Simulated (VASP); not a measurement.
# Li5Sn2 (R-3m) in VASP: single point with r2SCAN

Aim: the single point of Li5Sn2 with r2SCAN.

All numbers are computed with VASP 6.6.1; they aren't measurements. Logs are shortened: lines on timing, memory, paths and dates and some standing lists are left out, and cuts for length are marked.

**1. The cell of the first run**

Symmetry: R-3m, No. 166, trigonal system. The conventional cell has a = 4.735 Å, b = 4.735 Å, c = 19.809 Å, α = 90.00°, β = 90.00°, γ = 120.00°. Within 3.6 Å of Sn (site symmetry 3m) lie 13 Li at 2.72 to 3.31 Å and 1 Sn at 2.88 Å. Li (site symmetry -3m) has 8 Li at 2.87 to 2.93 Å and 6 Sn at 3.31 Å within 3.8 Å. Li (site symmetry 3m) has 4 Sn at 2.72 to 2.91 Å and 10 Li at 2.81 to 3.43 Å within 3.6 Å. Within 3.7 Å of Li (site symmetry 3m) lie 8 Li at 2.81 to 3.43 Å and 6 Sn at 2.94 to 3.28 Å.

**2. Single point, r2SCAN**

The input, POSCAR:

```
Li5Sn2
1.0
    2.3675460000      4.1007100000      0.0000000000
   -2.3675460000      4.1007100000      0.0000000000
    0.0000000000     -2.7338070000      6.6031560000
Sn Li
2 5
Direct
    0.0727000000      0.0727000000      0.2181000000
    0.9273000000      0.9273000000      0.7819000000
    0.5000000000      0.5000000000      0.5000000000
    0.2100000000      0.2100000000      0.6300000000
    0.7900000000      0.7900000000      0.3700000000
    0.3520000000      0.3520000000      0.0560000000
    0.6480000000      0.6480000000      0.9440000000
```

The input, INCAR.step1:

```
SYSTEM = Li5Sn2
  PREC = Accurate
  ENCUT = 520
  ISMEAR = 0
  SIGMA = 0.0534
  LREAL = .FALSE.
  LASPH = .TRUE.
  NELM = 80
  NBANDS = 30
  GGA = PE
  ALGO = Normal
  EDIFF = 1E-4
  LWAVE = .TRUE.
  LCHARG = .FALSE.
```

The input, INCAR.step2:

```
SYSTEM = Li5Sn2
  PREC = Accurate
  ENCUT = 520
  EDIFF = 1E-7
  ISMEAR = 0
  SIGMA = 0.0534
  LREAL = .FALSE.
  LASPH = .TRUE.
  NELM = 80
  ALGO = Normal
  ISIF = 2
  LWAVE = .FALSE.
  LCHARG = .FALSE.
  METAGGA = R2SCAN
  LMIXTAU = .TRUE.
  NBANDS = 30
  ISTART = 1
```

The input, KPOINTS:

```
regular mesh
0
G
  6 6 6
  0 0 0
```

Potentials or basis: VASP PAW PBE potentials, release 64 (Sn_d, Li_sv).

Launch:

```console
$ cat potpaw_PBE.64/Sn_d/POTCAR potpaw_PBE.64/Li_sv/POTCAR > POTCAR
$ cp INCAR.step1 INCAR
$ mpirun -np 1 vasp_std > vasp.out
$ cp INCAR.step2 INCAR
$ mpirun -np 1 vasp_std > vasp.out
```

OUTCAR:

```text
SYSTEM = Li5Sn2
   PREC = Accurate
   ENCUT = 520
   EDIFF = 1E-7
   ISMEAR = 0
   LREAL = .FALSE.
   LASPH = .TRUE.
   NELM = 80
   ISIF = 2
   METAGGA = R2SCAN
   ISTART = 1

 ion  position               nearest neighbor table
   1  0.073  0.073  0.218-   4 2.72   2 2.88   5 2.91   5 2.91   5 2.91   6 2.94   6 2.94   6 2.94

   2  0.927  0.927  0.782-   5 2.72   1 2.88   4 2.91   4 2.91   4 2.91   7 2.94   7 2.94   7 2.94

   3  0.500  0.500  0.500-
   4  0.210  0.210  0.630-   1 2.72   2 2.91   2 2.91   2 2.91
   5  0.790  0.790  0.370-   2 2.72   1 2.91   1 2.91   1 2.91
   6  0.352  0.352  0.056-   1 2.94   1 2.94   1 2.94
   7  0.648  0.648  0.944-   2 2.94   2 2.94   2 2.94

  LATTYP: Found a trigonal (rhomboedric) cell.
 ALAT       =     7.1467032283
 COS(alpha) =     0.7805096904

  Lattice vectors:

 A1 = (   2.3675460000,   1.3669030000,   6.6031560000)
 A2 = (  -2.3675460000,   1.3669030000,   6.6031560000)
 A3 = (   0.0000000000,  -2.7338070000,   6.6031560000)

Analysis of symmetry for initial positions (statically):
=====================================================================
 Subroutine PRICEL returns:
 Original cell was already a primitive cell.

 Routine SETGRP: Setting up the symmetry group for a
 trigonal (rhombohedral) supercell.

 Subroutine GETGRP returns: Found 12 space group operations
 (whereof 12 operations were pure point group operations)
 out of a pool of 12 trial point group operations.

The static configuration has the point symmetry D_3d.

Analysis of symmetry for dynamics (positions and initial velocities):
=====================================================================
 Subroutine PRICEL returns:
 Original cell was already a primitive cell.

 Routine SETGRP: Setting up the symmetry group for a
 trigonal (rhombohedral) supercell.

 Subroutine GETGRP returns: Found 12 space group operations
 (whereof 12 operations were pure point group operations)
 out of a pool of 12 trial point group operations.

The dynamic configuration has the point symmetry D_3d.

 Subroutine INISYM returns: Found 12 space group operations
 (whereof 12 operations are pure point group operations),
 and found     1 'primitive' translations

----------------------------------------------------------------------------------------

                                     Primitive cell

  volume of cell :     128.2151

  direct lattice vectors                    reciprocal lattice vectors
     2.367546000  4.100710000  0.000000000     0.211189138  0.121930105  0.050480918
    -2.367546000  4.100710000  0.000000000    -0.211189138  0.121930105  0.050480918
     0.000000000 -2.733807000  6.603156000     0.000000000  0.000000000  0.151442734

  length of vectors
     4.735092034  4.735092034  7.146703427     0.249030371  0.249030371  0.151442734

  position of ions in fractional coordinates (direct lattice)
     0.072700000  0.072700000  0.218100000
     0.927300000  0.927300000  0.781900000
     0.500000000  0.500000000  0.500000000
     0.210000000  0.210000000  0.630000000
     0.790000000  0.790000000  0.370000000
     0.352000000  0.352000000  0.056000000
     0.648000000  0.648000000  0.944000000

  ion indices of the primitive-cell ions
   primitive index   ion index
                 1           1
                 2           2
                 3           3
                 4           4
                 5           5
                 6           6
                 7           7

----------------------------------------------------------------------------------------

 KPOINTS: regular mesh

Automatic generation of k-mesh.
 Grid dimensions read from file:
 generate k-points for:    6    6    6

 Generating k-lattice:

  Cartesian coordinates                     Fractional coordinates (reciprocal lattice)
     0.035198190  0.020321684  0.008413486     0.166666667  0.000000000 -0.000000000
    -0.035198190  0.020321684  0.008413486     0.000000000  0.166666667 -0.000000000
     0.000000000  0.000000000  0.025240456     0.000000000  0.000000000  0.166666667

  Length of vectors
     0.041505062  0.041505062  0.025240456

  Shift w.r.t. Gamma in fractional coordinates (k-lattice)
     0.000000000  0.000000000  0.000000000

 Subroutine IBZKPT returns following result:
 ===========================================

 Found     32 irreducible k-points:

 Following reciprocal coordinates:
            Coordinates               Weight
  0.000000  0.000000  0.000000      1.000000
  0.166667 -0.000000 -0.000000      6.000000
  0.333333  0.000000 -0.000000      6.000000
  0.500000  0.000000 -0.000000      3.000000
  0.166667  0.166667 -0.000000      6.000000
  0.333333  0.166667 -0.000000     12.000000
[... 16 lines left out ...]
  0.333333  0.333333  0.166667      6.000000
  0.500000  0.333333  0.166667     12.000000
 [... further k-points ...]
   k-points           NKPTS =     32   k-points in BZ     NKDIM =     32   number of bands    NBANDS=     30
   number of dos      NEDOS =    301   number of ions     NIONS =      7
   total plane-waves  NPLWV =  69984
   dimension x,y,z NGX =    36 NGY =   36 NGZ =   54
   dimension x,y,z NGXF=    72 NGYF=   72 NGZF=  108
   ions per type =               2   5
   NGX,Y,Z   is equivalent  to a cutoff of  12.64, 12.64, 12.56 a.u.
   NGXF,Y,Z  is equivalent  to a cutoff of  25.28, 25.28, 25.12 a.u.
 SYSTEM =  Li5Sn2
   PREC   = accura    normal or accurate (medium, high low for compatibility)
   ISTART =      1    job   : 0-new  1-cont  2-samecut
   ICHARG =      0    charge: 1-file 2-atom 10-const
   ISPIN  =      1    spin polarized calculation?
   LNONCOLLINEAR =      F non collinear calculations
   LSORBIT =      F    spin-orbit coupling
   LASPH  =      T    aspherical Exc in radial PAW
   ENCUT  =  520.0 eV  38.22 Ry    6.18 a.u.   8.80  8.80 13.29*2*pi/ulx,y,z
   NELM   =     80;   NELMIN=  2; NELMDL=  0     # of ELM steps
   EDIFF  = 0.1E-06   stopping-criterion for ELM
   LREAL  =      F    real-space projection
   EDIFFG = 0.1E-05   stopping-criterion for IOM
   NSW    =      0    number of steps for IOM
   IBRION =     -1    ionic relax: 0-MD 1-quasi-New 2-CG
   NFREE  =      0    steps in history (QN), initial steepest desc. (CG)
   ISIF   =      2    stress and relaxation
   ISYM   =      2    0-nonsym 1-usesym 2-fastsym
   POTIM  = 0.5000    time-step for ionic-motion
   TEBEG  =    0.0;   TEEND  =   0.0 temperature during run
   PSTRESS=    0.0 pullay stress
   NELECT =      43.0000    total number of electrons
   NUPDOWN=      -1.0000    fix difference up-down
   EMIN   =  10.00;   EMAX   =-10.00  energy-range for DOS
   EFERMI =   0.00;   METHOD = LEGACY
   ISMEAR =     0;   SIGMA  =   0.05  broadening in eV -4-tet -1-fermi 0-gaus
   EFERMI_NEDOS =   21; number of points for ismear=-14 and -15
   IALGO  =     38    algorithm
   IMIX   =      4    mixing-type and parameters
     AMIX     =   0.40;   BMIX     =  1.00
     AMIX_MAG =   1.60;   BMIX_MAG =  1.00
  volume/ion in A,a.u.               =      18.32       123.61
  Fermi-wavevector in a.u.,A,eV,Ry     =   1.137412  2.149398 17.601953  1.293707
  Thomas-Fermi vector in A             =   2.274117
   LORBIT       =      0    0 simple, 1 ext, 2 COOP (PROOUT), +10 PAW based schemes
   METAGGA = R2SCAN    functional components
   LHFCALC =     F    Hartree Fock is set to
   AEXX    =    0.0000 exact exchange contribution
   IVDW    =     0    specifies the selected vdW correction
   LEPSILON=     F    determine dielectric tensor
   LRPA    =     F    only Hartree local field effects (RPA)
 non-spin polarized calculation
 Gauss-broadening in eV      SIGMA  =   0.05
  energy-cutoff  :      520.00
  volume of cell :      128.22
 maximum number of plane-waves:      3486
   NGX = 17   NGY = 17   NGZ = 27

 number of electron      42.9999999 magnetization

 Free energy of the ion-electron system (eV)
  ---------------------------------------------------
  ext. energy  EPLUGINS =         0.00000000
  ---------------------------------------------------
  free energy    TOTEN  =       -64.57335026 eV

  energy without entropy =      -64.57220882  energy(sigma->0) =      -64.57277954

 E-fermi :   4.3744     XC(G=0):  -9.4706

 val. band max:        4.3423971685   @ k =   0.0000   0.0000   0.5000
 cond. band min:       4.3823691688   @ k =  -0.3333  -0.0000   0.1667
 fundamental gap:      0.0399720004
 Fermi energy:         4.3744250489

 k-point     1 :       0.0000    0.0000    0.0000
  band No.  band energies     occupation
      1     -44.2919      2.00000
      2     -43.9703      2.00000
      3     -43.9500      2.00000
      4     -43.6955      2.00000
      5     -43.6903      2.00000
      6     -17.4884      2.00000
[... 22 lines left out ...]
     29       9.1302      0.00000
     30      10.1578      0.00000

 k-point     2 :       0.1667   -0.0000   -0.0000
  band No.  band energies     occupation
      1     -44.2918      2.00000
      2     -43.9691      2.00000
      3     -43.9512      2.00000
      4     -43.6952      2.00000
      5     -43.6906      2.00000
      6     -17.4876      2.00000
[... 22 lines left out ...]
     29       9.1244      0.00000
     30      10.3304      0.00000

 k-point     3 :       0.3333    0.0000   -0.0000
  band No.  band energies     occupation
      1     -44.2917      2.00000
      2     -43.9660      2.00000
      3     -43.9543      2.00000
      4     -43.6945      2.00000
      5     -43.6914      2.00000
      6     -17.4861      2.00000
[... 22 lines left out ...]
     29      10.5038      0.00000
     30      10.8092      0.00000

 k-point     4 :       0.5000    0.0000   -0.0000
  band No.  band energies     occupation
      1     -44.2917      2.00000
      2     -43.9635      2.00000
      3     -43.9568      2.00000
      4     -43.6940      2.00000
      5     -43.6920      2.00000
      6     -17.4853      2.00000
[... 22 lines left out ...]
     29      11.0760      0.00000
     30      11.9450      0.00000

 k-point     5 :       0.1667    0.1667   -0.0000
  band No.  band energies     occupation
      1     -44.2918      2.00000
      2     -43.9691      2.00000
      3     -43.9512      2.00000
      4     -43.6952      2.00000
      5     -43.6906      2.00000
      6     -17.4874      2.00000
[... 22 lines left out ...]
     29       9.3550      0.00000
     30       9.6580      0.00000
[... 526 lines left out ...]
     29      11.0730      0.00000
     30      11.8095      0.00000

 k-point    22 :      -0.3333    0.1667    0.1667
  band No.  band energies     occupation
      1     -44.2917      2.00000
      2     -43.9635      2.00000
      3     -43.9567      2.00000
      4     -43.6939      2.00000
      5     -43.6921      2.00000
      6     -17.4851      2.00000
[... 22 lines left out ...]
     29      10.3274      0.00000
     30      11.6081      0.00000

 k-point    23 :       0.3333    0.3333    0.1667
  band No.  band energies     occupation
      1     -44.2917      2.00000
      2     -43.9660      2.00000
      3     -43.9542      2.00000
      4     -43.6945      2.00000
      5     -43.6914      2.00000
      6     -17.4848      2.00000
[... 22 lines left out ...]
     29      10.2866      0.00000
     30      10.9044      0.00000

 k-point    24 :       0.5000    0.3333    0.1667
  band No.  band energies     occupation
      1     -44.2917      2.00000
      2     -43.9635      2.00000
      3     -43.9567      2.00000
      4     -43.6939      2.00000
      5     -43.6921      2.00000
      6     -17.4844      2.00000
[... 22 lines left out ...]
     29      10.9665      0.00000
     30      11.4361      0.00000

 [... further k-points ...]

------------------------ aborting loop because EDIFF is reached ----------------------------------------

  FORCE on cell =-STRESS in cart. coord.  units (eV):
  Direction    XX          YY          ZZ          XY          YZ          ZX
  --------------------------------------------------------------------------------------
  -------------------------------------------------------------------------------------
  Total       -0.6597964     -0.6597964     -0.5677393     -0.0000000      0.0000000      0.0000000
  in kB       -8.2448259     -8.2448261     -7.0944789     -0.0000000      0.0000004      0.0000000
  external PRESSURE =      -7.8613770 kB  Pullay stress =       0.0000000 kB

 VOLUME and BASIS-vectors are now :
 -----------------------------------------------------------------------------
  energy-cutoff  :      520.00
  volume of cell :      128.22
      direct lattice vectors                 reciprocal lattice vectors
     2.367546000  4.100710000  0.000000000     0.211189138  0.121930105  0.050480918
    -2.367546000  4.100710000  0.000000000    -0.211189138  0.121930105  0.050480918
     0.000000000 -2.733807000  6.603156000     0.000000000  0.000000000  0.151442734

 POSITION                                       TOTAL-FORCE (eV/Angst)
 -----------------------------------------------------------------------------------
      0.00000     -0.00000      1.44015         0.000000      0.000000     -0.038889
      0.00000      5.46761      5.16301         0.000000     -0.000000      0.038889
      0.00000      2.73381      3.30158         0.000000     -0.000000     -0.000000
      0.00000     -0.00000      4.15999         0.000000     -0.000000      0.146411
      0.00000      5.46761      2.44317         0.000000      0.000000     -0.146411
      0.00000      2.73381      0.36978         0.000000     -0.000000      0.010059
      0.00000      2.73381      6.23338         0.000000      0.000000     -0.010059
 -----------------------------------------------------------------------------------
    total drift:                                0.000000     -0.000000     -0.000000

  FREE ENERGIE OF THE ION-ELECTRON SYSTEM (eV)
  ---------------------------------------------------
  free  energy   TOTEN  =       -64.5733502559 eV

  energy  without entropy=      -64.5722088176  energy(sigma->0) =      -64.57277954
```

Run time: 26 min. Hardware: 1 thread of AMD EPYC 7R43 (Zen 3), shared host; peak memory 0.29 GiB.

Results:

```
Free energy            : -64.5734 eV
Largest force          : 0.146 eV/Å
Band gap on the k mesh : zero (an odd number of electrons rules out a gap without spin polarisation)
```

Forces in eV/Å, atoms in the order of the input:
```
Sn   0.000  0.000 -0.039
Sn   0.000  0.000  0.039
Li   0.000  0.000  0.000
Li   0.000  0.000  0.146
Li   0.000  0.000 -0.146
Li   0.000  0.000  0.010
Li   0.000  0.000 -0.010
```

Levels at points of the mesh, in eV from the Fermi level:
| k point | band 18 | band 19 | band 20 | band 21 | band 22 | band 23 | band 24 | band 25 |
| --- | --- | --- | --- | --- | --- | --- | --- | --- |
| (0.00, 0.00, 0.00) | -3.82 | -0.36 | -0.36 | 0.73 | 0.73 | 2.52 | 2.71 | 2.71 |
| (0.50, 0.00, 0.00) | -3.87 | -3.01 | -1.93 | -1.54 | -0.93 | 1.20 | 2.02 | 2.47 |
| (0.50, 0.50, 0.00) | -3.60 | -3.14 | -2.23 | -1.26 | 0.83 | 0.90 | 1.74 | 2.80 |
| (0.00, 0.00, 0.50) | -1.43 | -0.70 | -0.70 | -0.03 | 1.37 | 1.37 | 2.49 | 2.51 |

Caveat: the cutoff is under 1.25 times the usual one of these potentials, so pressure, stress and relaxed cells hold a basis-set (Pulay) error; the PAW data sets were made with another functional, which shifts forces and pressure a little; spin-orbit coupling is left out, which moves the levels of the heavy elements.
